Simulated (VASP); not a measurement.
# HfOs (Pm-3m) in VASP: notebook

The runs below take HfOs through relaxation of cell and atoms, with PBEsol.

Program: VASP 6.6.1. These are calculated values, not measurements. Logs are shortened: lines on timing, memory, paths and dates and some standing lists are left out, and cuts for length are marked.

**1. The cell of the first run**

The structure is cubic, space group Pm-3m (No. 221). The conventional cell has a = 3.224 Å, b = 3.224 Å, c = 3.224 Å, α = 90.00°, β = 90.00°, γ = 90.00°. Within 3.7 Å of Hf (site symmetry m-3m) lie 8 Os at 2.79 Å and 6 Hf at 3.22 Å. Within 3.7 Å of Os (site symmetry m-3m) lie 8 Hf at 2.79 Å and 6 Os at 3.22 Å.

**2. Relaxation of cell and atoms, PBEsol, target pressure 2 GPa, at which the enthalpy is minimised**

INCAR reads:

```
PREC     = Accurate       # precision mode
ENCUT    = 600            # plane-wave cutoff, eV
EDIFF    = 1E-7           # SCF threshold, eV
ISMEAR   = -1             # smearing method
SIGMA    = 0.1            # smearing width, eV
LREAL    = False          # projectors in reciprocal space
LASPH    = True           # aspherical terms in the spheres
NELM     = 120            # most SCF steps
ALGO     = Normal         # electronic algorithm
ISIF     = 3              # what is computed and relaxed
LWAVE    = False          # write WAVECAR
LCHARG   = False          # write CHGCAR
GGA      = PS             # functional
IBRION   = 2              # ionic algorithm
NSW      = 100            # ionic steps
EDIFFG   = -0.002         # ionic threshold
PSTRESS  = 20.0         
GGA_COMPAT= False        
NELMIN   = 4
```

KPOINTS reads:

```
regular mesh
0
Gamma
  14 14 14
```

POSCAR reads:

```
HfOs
1.0
    3.2240016841      0.0000000000      0.0000000000
    0.0000000000      3.2240016841      0.0000000000
    0.0000000000      0.0000000000      3.2240016841
Hf Os
1 1
Direct
    0.0000000000      0.0000000000      0.0000000000
    0.5000000000      0.5000000000      0.5000000000
```

Potentials or basis: VASP PAW PBE potentials, release 64 (Hf_pv, Os).

Started as:

```
> cat potpaw_PBE.64/Hf_pv/POTCAR potpaw_PBE.64/Os/POTCAR > POTCAR
> mpirun -np 1 vasp_std > vasp.out
```

OUTCAR:

```text
PREC = Accurate
   ENCUT = 600
   EDIFF = 1E-7
   ISMEAR = -1
   LREAL = False
   LASPH = True
   NELM = 120
   ISIF = 3
   GGA = PS
   IBRION = 2
   NSW = 100
   EDIFFG = -0.002
   PSTRESS = 20.0
   NELMIN = 4

 ion  position               nearest neighbor table
   1  0.000  0.000  0.000-   2 2.79   2 2.79   2 2.79   2 2.79   2 2.79   2 2.79   2 2.79   2 2.79

   2  0.500  0.500  0.500-   1 2.79   1 2.79   1 2.79   1 2.79   1 2.79   1 2.79   1 2.79   1 2.79

  LATTYP: Found a simple cubic cell.
 ALAT       =     3.2240016841

  Lattice vectors:

 A1 = (   3.2240016841,   0.0000000000,   0.0000000000)
 A2 = (   0.0000000000,   3.2240016841,   0.0000000000)
 A3 = (   0.0000000000,   0.0000000000,   3.2240016841)

Analysis of symmetry for initial positions (statically):
=====================================================================
 Subroutine PRICEL returns:
 Original cell was already a primitive cell.

 Routine SETGRP: Setting up the symmetry group for a
 simple cubic supercell.

 Subroutine GETGRP returns: Found 48 space group operations
 (whereof 48 operations were pure point group operations)
 out of a pool of 48 trial point group operations.

The static configuration has the point symmetry O_h .

Analysis of symmetry for dynamics (positions and initial velocities):
=====================================================================
 Subroutine PRICEL returns:
 Original cell was already a primitive cell.

 Routine SETGRP: Setting up the symmetry group for a
 simple cubic supercell.

 Subroutine GETGRP returns: Found 48 space group operations
 (whereof 48 operations were pure point group operations)
 out of a pool of 48 trial point group operations.

The dynamic configuration has the point symmetry O_h .

 Subroutine INISYM returns: Found 48 space group operations
 (whereof 48 operations are pure point group operations),
 and found     1 'primitive' translations

----------------------------------------------------------------------------------------

                                     Primitive cell

  volume of cell :      33.5109

  direct lattice vectors                    reciprocal lattice vectors
     3.224001684  0.000000000  0.000000000     0.310173535  0.000000000  0.000000000
     0.000000000  3.224001684  0.000000000     0.000000000  0.310173535  0.000000000
     0.000000000  0.000000000  3.224001684     0.000000000  0.000000000  0.310173535

  length of vectors
     3.224001684  3.224001684  3.224001684     0.310173535  0.310173535  0.310173535

[... 101 lines left out ...]
  volume/ion in A,a.u.               =      16.76       113.07
  Fermi-wavevector in a.u.,A,eV,Ry     =   1.330772  2.514795 24.095303  1.770955
  Thomas-Fermi vector in A             =   2.459834
   LORBIT       =      0    0 simple, 1 ext, 2 COOP (PROOUT), +10 PAW based schemes
   GGA     = PS    functional components
   LHFCALC =     F    Hartree Fock is set to
   AEXX    =    0.0000 exact exchange contribution
   IVDW    =     0    specifies the selected vdW correction
   LEPSILON=     F    determine dielectric tensor
   LRPA    =     F    only Hartree local field effects (RPA)
 conjugate gradient relaxation of ions
 non-spin polarized calculation
  energy-cutoff  :      600.00
  volume of cell :       33.51
 maximum number of plane-waves:      1141
 NGX is ok and might be reduce to    28
   NGX = 13   NGY = 13   NGZ = 13

--------------------------------------- Ionic step        1  -------------------------------------------

 number of electron      18.0000001 magnetization

 Free energy of the ion-electron system (eV)
  ---------------------------------------------------
  ext. energy  EPLUGINS =         0.00000000
  ---------------------------------------------------
  free energy    TOTEN  =       -24.15064307 eV

  energy without entropy =      -24.14190147  energy(sigma->0) =      -24.14627227

------------------------ aborting loop because EDIFF is reached ----------------------------------------

  FORCE on cell =-STRESS in cart. coord.  units (eV):
  Direction    XX          YY          ZZ          XY          YZ          ZX
  --------------------------------------------------------------------------------------
  -------------------------------------------------------------------------------------
  Total       -0.1846166     -0.1846166     -0.1846166      0.0000000     -0.0000000      0.0000000
  in kB       -8.8266424     -8.8266424     -8.8266424      0.0000000     -0.0000000      0.0000000
  external PRESSURE =     -28.8266424 kB  Pullay stress =      20.0000000 kB
[... 177 lines left out ...]
--------------------------------------- Ionic step        6  -------------------------------------------

 number of electron      18.0000000 magnetization

 Free energy of the ion-electron system (eV)
  ---------------------------------------------------
  ext. energy  EPLUGINS =         0.00000000
  ---------------------------------------------------
  free energy    TOTEN  =       -24.14934497 eV

  energy without entropy =      -24.14046570  energy(sigma->0) =      -24.14490534

 E-fermi :   7.1683     XC(G=0): -13.0070

 val. band max:        7.1599438471   @ k =   0.5000   0.3571   0.0000
 cond. band min:       7.2402215982   @ k =   0.3571   0.0714   0.0000
 fundamental gap:      0.0802777510
 Fermi energy:         7.1683278161

 k-point     1 :       0.0000    0.0000    0.0000
  band No.  band energies     occupation
      1     -23.0140      2.00000
      2     -23.0140      2.00000
      3     -23.0140      2.00000
      4      -1.9709      2.00000
      5       1.6849      2.00000
      6       1.6849      2.00000
      7       5.5830      2.00000
      8       5.5830      2.00000
      9       5.5830      2.00000
     10       9.7635      0.00000
     11       9.7636      0.00000
     12      13.4611      0.00000
     13      13.4611      0.00000
[... 354 lines left out ...]
  band No.  band energies     occupation
      1     -23.3505      2.00000
      2     -23.1524      2.00000
      3     -22.9848      2.00000
      4       1.0136      2.00000
      5       2.6083      2.00000
      6       3.9315      2.00000
      7       4.5514      2.00000
      8       5.1303      2.00000
      9       5.4202      2.00000
     10       7.9397      0.00089
     11       8.6399      0.00000
     12       9.9332      0.00000
     13      10.3716      0.00000

 [... further k-points ...]

------------------------ aborting loop because EDIFF is reached ----------------------------------------

  FORCE on cell =-STRESS in cart. coord.  units (eV):
  Direction    XX          YY          ZZ          XY          YZ          ZX
  --------------------------------------------------------------------------------------
  -------------------------------------------------------------------------------------
  Total        0.4132548      0.4132548      0.4132548      0.0000000     -0.0000000     -0.0000000
  in kB       19.9885013     19.9885013     19.9885013      0.0000000     -0.0000000     -0.0000000
  external PRESSURE =      -0.0114987 kB  Pullay stress =      20.0000000 kB
[... 21 lines left out ...]
  energy  without entropy=      -24.1404657049  energy(sigma->0) =      -24.14490534

  enthalpy is  TOTEN    =       -23.7358524272 eV   P V=        0.4134925450

 reached required accuracy - stopping structural energy minimisation
```

OSZICAR:

```text
N       E                     dE             d eps       ncg     rms          rms(c)
DAV:   1     0.780080081565E+02    0.78008E+02   -0.10303E+04  3128   0.148E+03
[... 55 lines left out ...]
   5 F= -.23735851E+02 E0= -.23731413E+02  d E =0.143713E-05
       N       E                     dE             d eps       ncg     rms          rms(c)
DAV:   1    -0.241493492200E+02    0.92802E-04   -0.10682E-04  3120   0.914E-02    0.401E-02
DAV:   2    -0.241493460058E+02    0.32142E-05   -0.13361E-05  4121   0.336E-02    0.842E-03
DAV:   3    -0.241493451659E+02    0.83989E-06   -0.30833E-06  4225   0.133E-02    0.975E-03
DAV:   4    -0.241493449665E+02    0.19936E-06   -0.92298E-07  3346   0.887E-03    0.406E-03
DAV:   5    -0.241493449722E+02   -0.56707E-08   -0.18549E-08  1585   0.124E-03
   6 F= -.23735852E+02 E0= -.23731413E+02  d E =-.187899E-06
```

CONTCAR:

```text
HfOs
   1.00000000000000
     3.2115603702118847    0.0000000000000000    0.0000000000000000
     0.0000000000000000    3.2115603702118847    0.0000000000000000
    -0.0000000000000000   -0.0000000000000000    3.2115603702118847
  Hf              Os
     1     1
Direct
     0.0000000000000000    0.0000000000000000    0.0000000000000000
     0.5000000000000000    0.5000000000000000    0.5000000000000000

  0.00000000E+00  0.00000000E+00  0.00000000E+00
  0.00000000E+00  0.00000000E+00  0.00000000E+00
```

Run time: 3.2 min. Hardware: 1 thread of Intel Xeon Platinum 8259CL at 2.50GHz (Skylake/Cascade Lake), shared host; peak memory 0.23 GiB.

What came out:

```
Free energy                                                : -24.1493 eV
Relaxed volume                                             : 16.56 Å³/atom
Relaxed cell                                               : a = 3.212 Å, b = 3.212 Å, c = 3.212 Å, α = 90.00°, β = 90.00°, γ = 90.00°
Space group after relaxing (to 0.1 Å)                      : Pm-3m (No. 221)
Energy change on relaxing (the run minimises the enthalpy) : +0.6 meV/atom
Ionic steps                                                : 6
Pressure after relaxing                                    : 2.0 GPa
Band gap on the k mesh                                     : zero (bands 9 and 10 overlap by 1.48 eV)
```

The path:
```
step  energy change (eV)  largest force (eV/Å)  pressure (GPa)  volume (Å³)
   1              0.0000                0.0000           -0.88        33.51
   2              0.0426                0.0000           10.82        32.07
   3              0.0013                0.0000            1.97        33.13
   4              0.0013                0.0000            2.03        33.12
   5              0.0012                0.0000            1.94        33.13
   6              0.0013                0.0000            2.00        33.12
```

Final structure:
```xyz
2
Lattice="3.2116 0.0000 0.0000 0.0000 3.2116 0.0000 0.0000 0.0000 3.2116" Properties=species:S:1:pos:R:3 pbc="T T T"
Hf    0.0000    0.0000    0.0000
Os    1.6058    1.6058    1.6058
```

Caveat: the cell is relaxed towards a set pressure, so the run minimises the enthalpy, not the energy; the PAW data sets were made with another functional, which shifts forces and pressure a little; spin-orbit coupling is left out, which moves the levels of the heavy elements.

**3. Relaxation of cell and atoms, PBEsol, target pressure 4 GPa, at which the enthalpy is minimised**

INCAR reads:

```
ALGO     = Normal         # electronic algorithm
EDIFF    = 1E-7           # SCF threshold, eV
EDIFFG   = -0.002         # ionic threshold
ENCUT    = 600            # plane-wave cutoff, eV
GGA      = PS             # functional
GGA_COMPAT= False        
IBRION   = 2              # ionic algorithm
ISIF     = 3              # what is computed and relaxed
ISMEAR   = -1             # smearing method
LASPH    = True           # aspherical terms in the spheres
LCHARG   = False          # write CHGCAR
LREAL    = False          # projectors in reciprocal space
LWAVE    = False          # write WAVECAR
NELM     = 120            # most SCF steps
NELMIN   = 4            
NSW      = 100            # ionic steps
PREC     = Accurate       # precision mode
PSTRESS  = 40.0         
SIGMA    = 0.1            # smearing width, eV
```

KPOINTS reads:

```
k-points
0
Gamma
  14 14 14
```

POSCAR is that of step 2.

Potentials or basis: VASP PAW PBE potentials, release 64 (Hf_pv, Os).

Started as:

```
> cat potpaw_PBE.64/Hf_pv/POTCAR potpaw_PBE.64/Os/POTCAR > POTCAR
> mpirun -np 1 vasp_std > vasp.out
```

Run time: 2.9 min. Hardware: 1 thread of Intel Xeon Platinum 8259CL at 2.50GHz (Skylake/Cascade Lake), shared host; peak memory 0.23 GiB.

It converged, with:

```yaml
Free_energy: -24.1446 eV
Relaxed_volume: 16.44 Å³/atom
Relaxed_cell: a = 3.203 Å, b = 3.203 Å, c = 3.203 Å, α = 90.00°, β = 90.00°, γ = 90.00°
Space_group_after_relaxing_to_0.1_Å: Pm-3m (No. 221)
Energy_change_on_relaxing_the_run_minimises_the_enthalpy: +3.0 meV/atom
Ionic_steps: 4
Pressure_after_relaxing: 4.0 GPa
Band_gap_on_the_k_mesh: zero (bands 9 and 10 overlap by 1.51 eV)
```

Step by step:
```csv
step,energy change (eV),largest force (eV/Å),pressure (GPa),volume (Å³)
1,0.0000,0.0000,-0.88,33.51
2,0.1368,0.0000,20.38,31.09
3,0.0057,0.0000,3.89,32.88
4,0.0060,0.0000,3.99,32.87
```

Final structure:
```
Hf Os
1.0
     3.20332    0.00000    0.00000
     0.00000    3.20332    0.00000
     0.00000    0.00000    3.20332
Hf Os
1 1
Direct
  0.00000 0.00000 0.00000
  0.50000 0.50000 0.50000
```

Levels at points of the mesh, in eV from the Fermi level:
```csv
k point,band 6,band 7,band 8,band 9,band 10,band 11,band 12,band 13
"(0.00, 0.00, 0.00)",-5.54,-1.60,-1.60,-1.60,2.61,2.61,6.35,6.35
"(0.50, 0.00, 0.00)",-3.73,-1.78,-1.78,-1.03,-0.64,1.19,1.41,1.41
"(0.50, 0.50, 0.00)",-3.47,-3.47,0.61,0.78,1.00,1.00,3.43,6.36
"(0.50, 0.50, 0.50)",-3.22,-2.11,-2.11,-2.11,0.71,0.71,4.47,6.60
```

Caveat: the cell is relaxed towards a set pressure, so the run minimises the enthalpy, not the energy; the PAW data sets were made with another functional, which shifts forces and pressure a little; spin-orbit coupling is left out, which moves the levels of the heavy elements.

The gap in the log of VASP goes by the Fermi energy; the results here count the filled bands.